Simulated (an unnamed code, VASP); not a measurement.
# BaSrCeSnO6 in two plane-wave programs, part 2 of 2

Aim: how closely do two programs agree when they are given the same cell, functional and k mesh? The cell is taken from a series of runs on this material, whose earlier steps may have relaxed, scaled, displaced or heated it; both programs get it as it stands.

VASP 6.6.1 and the unnamed code.

So far: The structure; VASP: single point, HSE06.

## (3) the unnamed code: single point, HSE06

Level of this step: the unnamed code beside VASP: Kohn-Sham DFT, plane waves, HSE06 (unnamed code).

The unnamed code runs on its PAW soft_1 files.

The same cell, functional and mesh now go to the unnamed code, which takes its cutoff from its data sets.

File input.yaml:

```yaml
crystal:
  lattice:
    - [0.0, 4.129403424, 4.129403424]
    - [4.129403424, 0.0, 4.129403424]
    - [4.129403424, 4.129403424, 0.0]
  atoms:
    - { symbol: Ba, position: [0.25, 0.25, 0.25] }
    - { symbol: Sr, position: [0.75, 0.75, 0.75] }
    - { symbol: Ce, position: [0.0, 0.0, 0.0] }
    - { symbol: Sn, position: [0.5, 0.5, 0.5] }
    - { symbol: O, position: [0.7418343573, 0.2581656427, 0.2581656427] }
    - { symbol: O, position: [0.2581656427, 0.7418343573, 0.7418343573] }
    - { symbol: O, position: [0.7418343573, 0.7418343573, 0.2581656427] }
    - { symbol: O, position: [0.2581656427, 0.2581656427, 0.7418343573] }
    - { symbol: O, position: [0.2581656427, 0.7418343573, 0.2581656427] }
    - { symbol: O, position: [0.7418343573, 0.2581656427, 0.7418343573] }
kpoints:
  mp_grid: { grid: [4, 4, 4] }
  band_path:
    path:
      - [0.0, 0.0, 0.0]
      - [-0.5, -0.5, 0.0]
      - [-0.375, -0.375, 0.25]
      - [-0.375, 0.0, 0.375]
      - [0.0, 0.0, 0.5]
      - [-0.5, -0.25, 0.25]
    npoints: 1
hamiltonian:
  xc: hse06
  pseudopotentials: { kind: paw, paw: { folder: soft_1 } }
scf:
  occupations: { method: fixed }
  n_extra_bands: 7
output:
  eigenvalues: true
```

On the command line:

```console
> dft run input.yaml --threads 2 --pin off --max-ram 92160MiB --backend cuda --events-out ev --progress --plain --runs-dir out --devices 1 --max-vram 13GiB
```

Numbers of over 12 decimals in the logs are rounded to 6 here.

Output:

```text
scf.n_extra_bands = 7 over 41 filled bands (N_el = 82.0): the run solves 48 bands
GPUs: using 1 of 1 available (devices: 1).
Engine: dft, x86_64-unknown-linux-gnu
Pseudopotentials: kind: paw
Pseudopotential: Ba, paw, valence charge 10, recommended cutoff 420 eV (normal), soft_1/Ba.paw
Pseudopotential: Sr, paw, valence charge 10, recommended cutoff 420 eV (normal), soft_1/Sr.paw
Pseudopotential: Ce, paw, valence charge 12, recommended cutoff 420 eV (normal), soft_1/Ce.paw
Pseudopotential: Sn, paw, valence charge 14, recommended cutoff 420 eV (normal), soft_1/Sn.paw
Pseudopotential: O, paw, valence charge 6, recommended cutoff 420 eV (normal), soft_1/O.paw
Functional definition: HSE06
  parameter a = 0.25
  parameter omega = 0.11/bohr
  exchange = pbe_x - a*pbe_x_sr(omega) + a*exact_x_sr(omega)
  correlation = pbe_c
davidson cushion auto → on  (no smearing: the cushion is to keep the highest requested band from converging to the state above it; pin scf.eigensolver.cushion to override)
device memory: the entry about to start is reckoned to put 1.9 GiB on a device that reports 43.0 GiB free (of which the cap on the GPU budget leaves the run 13.0 GiB)
GPU FFT provider: cuFFT
GPU libraries: cuBLAS 13.8.2, cuFFT 12.4.0, cuSOLVER 12.3.4
Crystal: 10 atoms, lattice volume = 140.829 Å³
Basis set: ecut = 420 eV, 2733 PW (Γ)
Bands: 48, of which v1, the nominal top of the filled ones, is band 41 counted from 1 (40 counted from 0)
Symmetry: 24 space group operations
Space group: F-43m (ITA 216), of the structure as read, at distance tolerance 5.2e-5 Å
k-points: 8 of 64 (time reversal used)
Non-local potential: Ba, projectors of the file, l = 0: 3, l = 1: 2, l = 2: 2, l = 3: 2
Non-local potential: Sr, projectors of the file, l = 0: 3, l = 1: 2, l = 2: 2
Non-local potential: Ce, projectors of the file, l = 0: 3, l = 1: 2, l = 2: 2, l = 3: 3
Non-local potential: Sn, projectors of the file, l = 0: 2, l = 1: 2, l = 2: 2, l = 3: 1
Non-local potential: O, projectors of the file, l = 0: 2, l = 1: 2, l = 2: 1
PAW form: soft (Blöchl's): semilocal exchange-correlation on the pseudo side does not see the compensation charge
PAW frozen core: Ba, regenerated for the run's functional, and the local potential with it (the file was generated under x = pbe(κ = 0.804, μ = 0.219515), c = pbe(β = 0.066725))
PAW frozen core: Sr, regenerated for the run's functional, and the local potential with it (the file was generated under x = pbe(κ = 0.804, μ = 0.219515), c = pbe(β = 0.066725))
PAW frozen core: Ce, regenerated for the run's functional, and the local potential with it (the file was generated under x = pbe(κ = 0.804, μ = 0.219515), c = pbe(β = 0.066725))
PAW frozen core: Sn, regenerated for the run's functional, and the local potential with it (the file was generated under x = pbe(κ = 0.804, μ = 0.219515), c = pbe(β = 0.066725))
PAW frozen core: O, regenerated for the run's functional, and the local potential with it (the file was generated under x = pbe(κ = 0.804, μ = 0.219515), c = pbe(β = 0.066725))
PAW one-centre angular grid: Ba, 194 points (default); XC on 64 Gauss nodes
PAW one-centre angular grid: Sr, 110 points (default); XC on 64 Gauss nodes
PAW one-centre angular grid: Ce, 590 points (default); XC on 64 Gauss nodes
PAW one-centre angular grid: Sn, 590 points (default); XC on 64 Gauss nodes
PAW one-centre angular grid: O, 110 points (default); XC on 96 Gauss nodes
Initial density: superposition of atomic densities (chi_scale 0.1, normalization cell, long waves kept (reshape's long-wave potential 0.00 eV rms))
Initial wavefunctions: pseudopotential atomic-orbital guess
GPU buffer pool allocated for 64000 grid points (all kernels)
GPU transforms: local potential and band sums: pruned to the plane-wave sphere, on 40×40×40
Functional: x = pbe(κ = 0.804, μ = 0.219515), c = pbe(β = 0.066725), warm-up for x = pbe(κ = 0.804, μ = 0.219515) + 0.25 (exact − pbe) at short range (hse, ω = 0.207870 Å⁻¹), c = pbe(β = 0.066725); HSE06 as pw.x's `hse` composes it (authors' and Libxc's form: `xc: wpbeh`)
SCF iter   1: F=—  HF=-25512.321213 eV  |F-HF|=—  |Δ(HF+E_count)|=         —  Δρ=9.00e-2  dr2=2.79e1  ethr=1.00e-1  ⟨swp⟩=3.9  Hψ=1146  notcnv=0
preconditioner: auto → none  [insulator: Δε(μ)=1.138 eV  Ē_g=11.512 eV  n_scr=26 (ndim 8)  ℏωp=27.6 eV  f_vac=0.000]
SCF iter   2: F=—  HF=-25522.204263 eV  |F-HF|=—  |Δ(HF+E_count)|=    9.88e0  Δρ=1.20e-1  dr2=3.67e1  ethr=3.40e-2  ⟨swp⟩=7.8  Hψ=1274  notcnv=0  defer=25
SCF iter   3: F=—  HF=-25511.265124 eV  |F-HF|=—  |Δ(HF+E_count)|=    1.09e1  Δρ=6.42e-2  dr2=8.66e0  ethr=3.40e-2  ⟨swp⟩=5.6  Hψ=982  notcnv=0  defer=7
SCF iter   4: F=—  HF=-25510.849073 eV  |F-HF|=—  |Δ(HF+E_count)|=   4.16e-1  Δρ=9.24e-2  dr2=1.95e1  ethr=1.06e-2  ⟨swp⟩=6.0  Hψ=1351  notcnv=0
SCF iter   5: F=—  HF=-25509.841639 eV  |F-HF|=—  |Δ(HF+E_count)|=    1.01e0  Δρ=4.00e-2  dr2=4.19e0  ethr=1.06e-2  ⟨swp⟩=2.0  Hψ=848  notcnv=0
iter 6 solved again at ethr=2.43e-4 eV; its pass at ethr=5.11e-3 eV (dr2=1.99e-1 eV) is discarded
SCF iter   6: F=—  HF=-25509.446061 eV  |F-HF|=—  |Δ(HF+E_count)|=   3.96e-1  Δρ=8.73e-3  dr2=1.99e-1  ethr=2.43e-4  ⟨swp⟩=5.0  Hψ=1834  notcnv=0
[...]
SCF 1 stopped early in 9 iterations: F = -25509.423602 eV  dr2 = 7.13e-5
  greatest PAW one-centre occupation: 0.997 electrons in one spin orbital (limit 2), on the Sn atom at site 3 (counted from 0), in its partial waves of l = 2
device memory: the entry about to start is reckoned to put 2.3 GiB on a device that reports 43.0 GiB free (of which the cap on the GPU budget leaves the run 13.0 GiB)
GPU FFT provider: cuFFT
GPU libraries: cuBLAS 13.8.2, cuFFT 12.4.0, cuSOLVER 12.3.4
Initial density: handed on by an earlier stage of this run
Initial wavefunctions: those handed on with the density
GPU buffer pool allocated for 64000 grid points (all kernels)
GPU transforms: local potential and band sums: pruned to the plane-wave sphere, on 40×40×40
Functional: x = pbe(κ = 0.804, μ = 0.219515) + 0.25 (exact − pbe) at short range (hse, ω = 0.207870 Å⁻¹), c = pbe(β = 0.066725); HSE06 as pw.x's `hse` composes it (authors' and Libxc's form: `xc: wpbeh`)
Exchange kernel: α = 0.2500, screened, ω = 0.2079 Å⁻¹, Wigner–Seitz truncation, v(0) = 1046.4933 eV·Å³, q-mesh 4×4×4, nearest image of the exchange supercell L = 23.36 Å, pair-density grid 24×24×24, without the augmentation charges, whose exchange is taken in its separable form by FFT convolution over the k-point mesh (sized by the pseudopotential files, 32×32×32 at the most), smooth part of the exact exchange by density-matrix convolution in up to 5.52 GiB of GPU memory as planned if the GPU has room (build and FFT work areas not counted)
Frozen-core exchange: fock
[...]
preconditioner: auto → none  [insulator: Δε(μ)=6.320 eV  Ē_g=17.240 eV  n_scr=26 (ndim 8)  ℏωp=27.6 eV  f_vac=0.000]
[...]
SCF iter   5: F=—  HF=-25523.499002 eV  |F-HF|=—  |Δ(HF+E_count)|=   2.51e-3  Δρ=8.12e-4  dr2=1.83e-3  ethr=8.70e-7  ⟨swp⟩=5.0  Hψ=1206  notcnv=0
SCF iter   6: F=—  HF=-25523.498672 eV  |F-HF|=—  |Δ(HF+E_count)|=   3.30e-4  Δρ=1.16e-4  dr2=1.75e-4  ethr=8.70e-7  ⟨swp⟩=4.9  Hψ=1037  notcnv=0
SCF iter   7: F=—  HF=-25523.499860 eV  |F-HF|=—  |Δ(HF+E_count)|=   1.19e-3  Δρ=2.78e-4  dr2=1.10e-4  ethr=3.40e-8  ⟨swp⟩=5.0  Hψ=1567  notcnv=0
SCF iter   8: F=-25523.499823 eV  HF=-25523.499834 eV  |F-HF|=1.17e-5  |Δ(HF+E_count)|=   2.55e-5  Δρ=7.78e-5  dr2=1.54e-5  ethr=3.40e-8  ⟨swp⟩=5.0  Hψ=1295  notcnv=0
SCF 2 stopped early in 8 iterations: F = -25523.499823 eV  dr2 = 1.54e-5
hybrid outer 1: dexx = +7.085e-2 eV, tail = 2.33e-4 eV
GPU FFT provider: cuFFT
GPU libraries: cuBLAS 13.8.2, cuFFT 12.4.0, cuSOLVER 12.3.4
GPU buffer pool allocated for 64000 grid points (all kernels)
GPU transforms: local potential and band sums: pruned to the plane-wave sphere, on 40×40×40
Exchange kernel: α = 0.2500, screened, ω = 0.2079 Å⁻¹, Wigner–Seitz truncation, v(0) = 1046.4933 eV·Å³, q-mesh 4×4×4, nearest image of the exchange supercell L = 23.36 Å, pair-density grid 24×24×24, without the augmentation charges, whose exchange is taken in its separable form by FFT convolution over the k-point mesh (sized by the pseudopotential files, 32×32×32 at the most), smooth part of the exact exchange by density-matrix convolution in up to 5.52 GiB of GPU memory as planned if the GPU has room (build and FFT work areas not counted)
Frozen-core exchange: fock
SCF iter   1: F=—  HF=-25523.498584 eV  |F-HF|=—  |Δ(HF+E_count)|=         —  Δρ=8.12e-5  dr2=1.57e-5  ethr=1.42e-6  ⟨swp⟩=3.1  Hψ=907  notcnv=0
preconditioner: auto → none  [insulator: Δε(μ)=4.850 eV  Ē_g=15.727 eV  n_scr=26 (ndim 8)  ℏωp=27.6 eV  f_vac=0.001]
iter 2 solved again at ethr=9.65e-10 eV; its pass at ethr=1.44e-8 eV (dr2=7.92e-7 eV) is discarded
SCF iter   2: F=—  HF=-25523.498588 eV  |F-HF|=—  |Δ(HF+E_count)|=   3.34e-6  Δρ=2.86e-5  dr2=1.80e-6  ethr=9.65e-10  ⟨swp⟩=3.2  Hψ=2213  notcnv=0
SCF iter   3: F=—  HF=-25523.498594 eV  |F-HF|=—  |Δ(HF+E_count)|=   6.06e-6  Δρ=1.36e-5  dr2=2.24e-7  ethr=9.65e-10  ⟨swp⟩=5.0  Hψ=1338  notcnv=0
SCF iter   4: F=—  HF=-25523.498594 eV  |F-HF|=—  |Δ(HF+E_count)|=   8.99e-8  Δρ=1.43e-5  dr2=5.28e-7  ethr=1.97e-10  ⟨swp⟩=4.9  Hψ=1191  notcnv=0  recentre
SCF iter   5: F=-25523.498594 eV  HF=-25523.498594 eV  |F-HF|=2.06e-9  |Δ(HF+E_count)|=   1.16e-7  Δρ=1.54e-6  dr2=1.73e-8  ethr=1.97e-10  ⟨swp⟩=5.0  Hψ=1126  notcnv=0
SCF 3 converged in 5 iterations: F = -25523.498594 eV  dr2 = 1.73e-8
hybrid outer 2: dexx = +6.648e-6 eV, tail = 1.93e-7 eV, Δε = 4.84e-3 eV (about 1.62e-4 eV left of the loop's levels)
device memory: the entry about to start is reckoned to put 1.0 GiB on a device that reports 43.0 GiB free (of which the cap on the GPU budget leaves the run 13.0 GiB)
NSCF: frozen V_eff on 6 k-points
hybrid SCF converged: 2 outer / 13 inner (+9 warm-up), last move |dexx| = 6.65e-6 eV, tail = 1.93e-7 eV
Stability not checked: this state was not tested for a lower state beside it, because the functional holds exact exchange (a hybrid, or Hartree-Fock), whose exchange loop this test does not read (fock_operator; see scf.lower_state_search)
Free energy (F): -25523.498593 eV
Frozen-core exchange: fock
Harris-Foulkes:  -25523.498593 eV  (|F-HF|=2.06e-9)
Internal energy: -25523.498593 eV  (E = F + TS)
E sigma→0 (E₀):  -25523.498593 eV
Fermi energy:    9.470537 eV
--- Per-component energies (eV) ---
  E_band       = -184.377321
  E_kinetic    = 1849.800754
  E_local      = -4228.567762  (includes V_loc(G=0)·N_el)
  E_nonlocal   = 863.518601
  E_hartree    = 1668.919362
  E_xc         = -874.039574
  E_vxc        = -881.016152  (∫ρ·V_xc dr)
  E_exx        = -223.039518  (= α·E_x^exact, valence–valence)
  E_paw        = -18814.245166  (= ΣΔE_a)
  E_vpaw       = -679.874148  (= ΣTr[D̂ρ^β])
  E_aug_tail   = 0.004867  (compensation charges beyond the density's cutoff)
  E_ewald      = -5765.286896
  E_core_change = -0.563261  (= ΣΔE_core)
  E_smearing   = -0.000000  (= −TS)
  E_closure    = -0.000000  (closes the sum)
  Σ components = -25523.498593   (vs F -25523.498593, Δ=0.00e0)
--- Band table (eV; the first three rows and the last of 8) ---
  k-point 0: bands = [... 37 lower, 8.2411, 9.1290, 9.1290, 9.1290, 14.3233, 14.6498, 14.6498, 14.6498, ... 3 higher]
  k-point 1: bands = [... 37 lower, 8.4926, 8.9135, 9.0637, 9.0637, 14.3269, 14.6154, 14.6154, 14.6513, ... 3 higher]
  k-point 2: bands = [... 37 lower, 8.3827, 8.4834, 9.4705, 9.4705, 14.3239, 14.4789, 14.5921, 14.5921, ... 3 higher]
  k-point 7: bands = [... 37 lower, 8.1518, 8.7889, 8.8833, 8.9902, 14.3388, 14.5844, 14.6216, 14.6228, ... 3 higher]
```

Wall time 38 s (1 × NVIDIA H100 80GB HBM3 (shared by up to 6 runs) with 2 threads of AMD EPYC 7R13 (Zen 3), shared host); peak memory 1.4 GiB.

## (4) Side by side

Known differences besides the potentials themselves: exact exchange at q = 0 is treated differently, which shows on coarse meshes; VASP keeps PBE cores, the unnamed code makes them for the functional; fixed occupations in the unnamed code, narrow Gaussian smearing in VASP; the cutoff is 420 eV in the unnamed code and 520 eV in VASP; VASP takes a coarser grid for exact exchange (PRECFOCK = Fast). Total energies have different zeros and are not compared.

Both answers:

| quantity | unnamed code | VASP | difference |
| --- | --- | --- | --- |
| gap on the k mesh (eV) | 4.853 | 4.814 | +0.039 |

A gap on the mesh is an upper bound, since the band edges may lie between its points.

## (5) What came out

```
difference in gap on the k mesh (single point, HSE06) : 0.039 eV
```

The difference in gap on the k mesh is 0.039 eV (single point, HSE06), within the 0.08 eV picked in this series as the mark of a large difference. Such differences can come from data sets, numerical settings and the points named under the comparisons, not from the functional's error against experiment.

[Lines on the potential files, build, host, timing and source positions are cut from VASP's logs without a mark.]

[Logs are printed without paths, hosts, clocks, repeated set-up lines and the standing remarks that a program may print on its own settings, such as how far it seeks lower states.]

[Hosts, paths, dates, database ids (printed as entryN), source tags and the programs' standing remarks are cut or masked in the printed files.]

[VASP runs that did not converge can be left out without a line of their own.]
